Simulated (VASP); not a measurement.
# SiOs: Os into a neighbouring Os vacancy, part 4 of 4

Aim: the barrier for one hop in SiOs: Os into a neighbouring Os vacancy. The start is a cell from a database of measured crystal structures.

VASP 6.6.1; PBEsol; plane waves and PAW (Os, Si).

So far. Step 3 (Relax the start): The run ended after 10 ionic steps, 0.712 eV below its first step, once the forces on the free atoms met EDIFFG = -0.05. Step 4 (Relax the end): The run ended after 8 ionic steps, 0.628 eV below its first step, once the forces on the free atoms met EDIFFG = -0.05.

## Step 5: Nudged elastic band

Images on a straight line between the ends relax across the path, while springs keep them spaced along it.

Contents of INCAR:

```
SYSTEM = Si8Os7
PREC = Normal
ENCUT = 280
EDIFF = 1E-05
NELM = 120
ISMEAR = 0
SIGMA = 0.05
LREAL = Auto
ALGO = Fast
GGA = PS
NBANDS = 59
LWAVE = .FALSE.
LCHARG = .FALSE.
IMAGES = 3
SPRING = -5
IBRION = 3
POTIM = 0.15
NSW = 60
EDIFFG = -0.05
ISYM = 0
ISIF = 0
SMASS = 1
```

Contents of POSCAR:

```
Si8Os7
1.0
    0.0000000000      4.7456742864      4.7456742864
    4.7456742864      0.0000000000      4.7456742864
    4.7456742864      4.7456742864      0.0000000000
Os Si
7 8
Direct
    0.5661825087      0.8021270324      0.0649992673
    0.2919413552      0.5670796970      0.0715347545
    0.8126408857      0.0637053110      0.5602006884
    0.5624435256      0.0647605465      0.3109864176
    0.0697180115      0.5664491919      0.7914980476
    0.0613571862      0.0645542566      0.0614556949
    0.5728800827      0.5663708546      0.5683417942
    0.4209290808      0.2397247999      0.9192637955
    0.9309390197      0.7066526958      0.4302292988
    0.2427289144      0.9272069324      0.4186468432
    0.7496812790      0.4239767151      0.8969206193
    0.9304692789      0.4225162087      0.2493385556
    0.4104862412      0.9282840149      0.7410659525
    0.3964299375      0.4233253052      0.4295573047
    0.9195288349      0.9283940355      0.9096188582
```

Contents of KPOINTS:

```
Automatic mesh
0
Gamma
2 2 2
0 0 0
```

Contents of 00/POSCAR:

```
Si8Os7
1.0
    0.0000000000      4.7456742864      4.7456742864
    4.7456742864      0.0000000000      4.7456742864
    4.7456742864      4.7456742864      0.0000000000
Os Si
7 8
Direct
    0.5661825087      0.8021270324      0.0649992673
    0.2919413552      0.5670796970      0.0715347545
    0.8126408857      0.0637053110      0.5602006884
    0.5624435256      0.0647605465      0.3109864176
    0.0697180115      0.5664491919      0.7914980476
    0.0613571862      0.0645542566      0.0614556949
    0.5728800827      0.5663708546      0.5683417942
    0.4209290808      0.2397247999      0.9192637955
    0.9309390197      0.7066526958      0.4302292988
    0.2427289144      0.9272069324      0.4186468432
    0.7496812790      0.4239767151      0.8969206193
    0.9304692789      0.4225162087      0.2493385556
    0.4104862412      0.9282840149      0.7410659525
    0.3964299375      0.4233253052      0.4295573047
    0.9195288349      0.9283940355      0.9096188582
```

Contents of 01/POSCAR:

```
Si8Os7
1.0
    0.0000000000      4.7456742864      4.7456742864
    4.7456742864      0.0000000000      4.7456742864
    4.7456742864      4.7456742864      0.0000000000
Os Si
7 8
Direct
    0.5661371530      0.7992578531      0.0663058858
    0.2347478711      0.5030068938      0.1946776761
    0.8097752201      0.0641452716      0.5618874998
    0.5632504594      0.0665759239      0.3064013078
    0.0682179742      0.5650608513      0.7966860529
    0.0618661850      0.0638687545      0.0618021266
    0.5712152453      0.5668771398      0.5696157027
    0.4212068079      0.2421235292      0.9221947959
    0.9297831476      0.7153219002      0.4257400558
    0.2418466365      0.9252225131      0.4191402519
    0.7385258880      0.4256205982      0.9059175307
    0.9295221925      0.4216758561      0.2477024132
    0.4132972765      0.9203521424      0.7436107890
    0.4027958626      0.4246978566      0.4219789189
    0.9212639818      0.9239086380      0.9123552676
```

Contents of 02/POSCAR:

```
Si8Os7
1.0
    0.0000000000      4.7456742864      4.7456742864
    4.7456742864      0.0000000000      4.7456742864
    4.7456742864      4.7456742864      0.0000000000
Os Si
7 8
Direct
    0.5660917972      0.7963886738      0.0676125043
    0.1775543869      0.4389340906      0.3178205977
    0.8069095545      0.0645852322      0.5635743111
    0.5640573933      0.0683913013      0.3018161981
    0.0667179368      0.5636725106      0.8018740582
    0.0623751838      0.0631832524      0.0621485582
    0.5695504079      0.5673834249      0.5708896112
    0.4214845350      0.2445222585      0.9251257962
    0.9286272754      0.7239911045      0.4212508127
    0.2409643586      0.9232380938      0.4196336606
    0.7273704969      0.4272644812      0.9149144421
    0.9285751060      0.4208355035      0.2460662708
    0.4161083118      0.9124202699      0.7461556256
    0.4091617876      0.4260704079      0.4144005332
    0.9229991288      0.9194232405      0.9150916770
```

Contents of 03/POSCAR:

```
Si8Os7
1.0
    0.0000000000      4.7456742864      4.7456742864
    4.7456742864      0.0000000000      4.7456742864
    4.7456742864      4.7456742864      0.0000000000
Os Si
7 8
Direct
    0.5660464414      0.7935194944      0.0689191228
    0.1203609028      0.3748612873      0.4409635193
    0.8040438889      0.0650251927      0.5652611224
    0.5648643272      0.0702066786      0.2972310883
    0.0652178994      0.5622841700      0.8070620634
    0.0628841825      0.0624977504      0.0624949898
    0.5678855705      0.5678897100      0.5721635198
    0.4217622620      0.2469209878      0.9280567966
    0.9274714033      0.7326603088      0.4167615696
    0.2400820806      0.9212536744      0.4201270693
    0.7162151058      0.4289083643      0.9239113535
    0.9276280196      0.4199951509      0.2444301285
    0.4189193471      0.9044883974      0.7487004622
    0.4155277127      0.4274429592      0.4068221474
    0.9247342757      0.9149378430      0.9178280863
```

Contents of 04/POSCAR:

```
Si8Os7
1.0
    0.0000000000      4.7456742864      4.7456742864
    4.7456742864      0.0000000000      4.7456742864
    4.7456742864      4.7456742864      0.0000000000
Os Si
7 8
Direct
    0.5660010857      0.7906503151      0.0702257413
    0.0631674187      0.3107884841      0.5641064409
    0.8011782233      0.0654651533      0.5669479338
    0.5656712610      0.0720220560      0.2926459785
    0.0637178621      0.5608958294      0.8122500687
    0.0633931813      0.0618122483      0.0628414215
    0.5662207331      0.5683959952      0.5734374283
    0.4220399891      0.2493197171      0.9309877970
    0.9263155312      0.7413295132      0.4122723266
    0.2391998027      0.9192692551      0.4206204780
    0.7050597148      0.4305522474      0.9329082649
    0.9266809332      0.4191547983      0.2427939861
    0.4217303824      0.8965565249      0.7512452987
    0.4218936378      0.4288155106      0.3992437616
    0.9264694226      0.9104524455      0.9205644957
```

The projector-augmented-wave data sets are Os and Si (PBE family, release 64).

Run with:

```bash
$ mpirun -np 3 vasp_std
```

The log of the run:

```text
[banner, memory and clock lines left out]
running    3 mpi-ranks, on    1 nodes
 each image running on    1 cores
[...]
01/POSCAR found :  2 types and      15 ions
 [... a notice as in an earlier step ...]

 LDA part: xc-table for (Slater+PW92), standard interpolation
[...]
00/POSCAR found :  2 types and      15 ions
[...]
04/POSCAR found :  2 types and      15 ions
 POSCAR, INCAR and KPOINTS ok, starting setup
[...]
entering main loop
       N       E                     dE             d eps       ncg     rms          rms(c)
DAV:   1     0.222404967113E+03    0.22240E+03   -0.26479E+04   944   0.815E+02
DAV:   2    -0.115474247206E+03   -0.33788E+03   -0.31837E+03  1121   0.259E+02
DAV:   3    -0.139489146224E+03   -0.24015E+02   -0.23261E+02  1200   0.578E+01
DAV:   4    -0.140276387160E+03   -0.78724E+00   -0.78159E+00  1224   0.112E+01
[...]
RMM:  15    -0.133618678727E+03    0.39500E-04   -0.12460E-03   985   0.146E-01    0.110E-01
RMM:  16    -0.133618689507E+03   -0.10780E-04   -0.37481E-04  1030   0.561E-02    0.709E-02
RMM:  17    -0.133618685185E+03    0.43219E-05   -0.94362E-05   907   0.348E-02
   1 F= -.13361869E+03 E0= -.13361031E+03  d E =-.133619E+03
[... from here on, the cycles between the ionic steps are left out ...]
   2 F= -.13465742E+03 E0= -.13464816E+03  d E =-.103874E+01
   6 F= -.13524305E+03 E0= -.13523683E+03  d E =-.641914E-01
  11 F= -.13541103E+03 E0= -.13540548E+03  d E =-.216188E-01
  16 F= -.13549558E+03 E0= -.13548938E+03  d E =-.161109E-01
  21 F= -.13558637E+03 E0= -.13557975E+03  d E =-.200942E-01
  26 F= -.13570943E+03 E0= -.13570221E+03  d E =-.281354E-01
  31 F= -.13587774E+03 E0= -.13587113E+03  d E =-.370716E-01
  36 F= -.13609570E+03 E0= -.13608733E+03  d E =-.489454E-01
  41 F= -.13640824E+03 E0= -.13639881E+03  d E =-.738865E-01
  46 F= -.13683952E+03 E0= -.13683359E+03  d E =-.853656E-01
  51 F= -.13704357E+03 E0= -.13703559E+03  d E =-.414532E-03
  56 F= -.13698428E+03 E0= -.13697732E+03  d E =-.701123E-02
  59 F= -.13704778E+03 E0= -.13704032E+03  d E =-.221620E-01
  60 F= -.13706530E+03 E0= -.13705760E+03  d E =-.175114E-01
damped:  g(F)=  0.203E+00 g(S)=  0.000E+00 dE (1.order)=-0.420E+00
```

Elapsed: 14 min, on 3 MPI ranks of Intel Xeon 6975P-C (Granite Rapids), shared host; peak memory 0.48 GiB.

From OUTCAR (step 5):

```text
  tangential force (eV/A)         3.346726
  left and right image   0.555033  1.781113 A

  tangential force (eV/A)         2.875419
  left and right image   0.452116  1.758388 A

 k-point     1 :       0.0000    0.0000    0.0000
  band No.  band energies     occupation
    ...
     40       8.6620      2.00000
     41       8.7605      2.00000
     42       8.7918      2.00000
     43       8.8674      2.00000
     44       9.3284      0.67192
     45       9.3520      0.27508
     46      10.4887      0.00000
     47      10.5284      0.00000
     48      10.5887      0.00000
     49      10.6498      0.00000
    ...

 POSITION                                       TOTAL-FORCE (eV/Angst)
 -----------------------------------------------------------------------------------
      4.16273      3.03481      6.42454        -0.050373     -0.024938      0.017543
      3.04605      1.76528      4.04087         0.157000      0.037817     -0.457497
      2.99711      6.54039      4.08300         0.018199      0.044036      0.064751
      1.81649      4.18637      2.88459         0.021048     -0.033836      0.098061
      6.48454      4.11854      2.94197        -0.017675      0.022042      0.051937
      0.63651      0.61943      0.51332        -0.040958      0.026297      0.005178
      5.40700      5.45044      5.32295         0.002018      0.031949      0.107323
      5.53808      6.38271      3.04107         0.026002      0.023857      0.108094
      5.42048      6.49287      7.69521         0.134198      0.029084      0.040428
      6.42542      3.18253      5.45971        -0.023773      0.021768      0.077323
      6.30106      7.86005      5.49578        -0.006238     -0.026057      0.000277
      3.24054      5.67870      6.37919        -0.135119     -0.213303     -0.177006
      7.97876      5.49497      6.29242        -0.064528      0.023095     -0.029712
      4.07214      3.95915      3.81455         0.010372     -0.018495      0.106737
      8.76277      8.69861      8.70037        -0.030173      0.056682     -0.013437
 -----------------------------------------------------------------------------------
    total drift:                               -0.012849      0.001304      0.002730

  FREE ENERGIE OF THE ION-ELECTRON SYSTEM (eV)
  ---------------------------------------------------
  free  energy   TOTEN  =      -137.0652951427 eV

  energy  without entropy=     -137.0499102009  energy(sigma->0) =     -137.05760267

  tangential force (eV/A)         2.398993
  left and right image   0.360592  1.740926 A

[... 5 parts as in an earlier step ...]

[... 10 further parts left out ...]
[key lines of the parts left out:]
E-fermi :   9.3135
```

CONTCAR:

```
Si8Os7
   1.00000000000000
     0.0000000000000000    4.7456742863999999    4.7456742863999999
     4.7456742863999999    0.0000000000000000    4.7456742863999999
     4.7456742863999999    4.7456742863999999    0.0000000000000000
  Os              Si
     7     8
Direct
     0.5580479949884447    0.7957201632732882    0.0814420731237544
     0.2908015265658790    0.5606823419452280    0.0811748203342363
     0.8034983712296464    0.0568644883863359    0.5746816693676803
     0.5536060642265384    0.0542304053209055    0.3285378258391228
     0.0606826834617746    0.5592432565625568    0.8071681089770681
     0.0522840996989737    0.0558826403921084    0.0782412425666873
     0.5653984252993246    0.5562443546679909    0.5831090281333964
     0.4093937940607063    0.2314149417189701    0.9355592841188147
     0.9237461434107768    0.6977741907365644    0.4444198770160752
     0.2335620436201551    0.9168991025693108    0.4370542994828591
     0.7432843066471106    0.4147762543787909    0.9129713044734796
     0.9289882862378932    0.4152240310126705    0.2676163586031272
     0.4012745342195610    0.9246532436805553    0.7566166607370866
     0.3899932456257348    0.4138027857163592    0.4442716833130290
     0.9099027139890541    0.9234231694740759    0.9230519591282149
```

The band used up its steps before its forces met the threshold, so no barrier is taken from it.

## Step 6: Outcome

```
result : none
```

What this shows: The session ends without its result: «nudged elastic band» used up its steps.

[Lines on the potential files, build, host, timing and source positions are cut from VASP's logs without a mark.]

[Logs are printed without paths, hosts, clocks, repeated set-up lines and the standing remarks that a program may print on its own settings, such as how far it seeks lower states.]

[Hosts, paths, dates, database ids (printed as entryN), source tags and the programs' standing remarks are cut or masked in the printed files.]

[Runs that stopped without an error message from VASP are left out.]
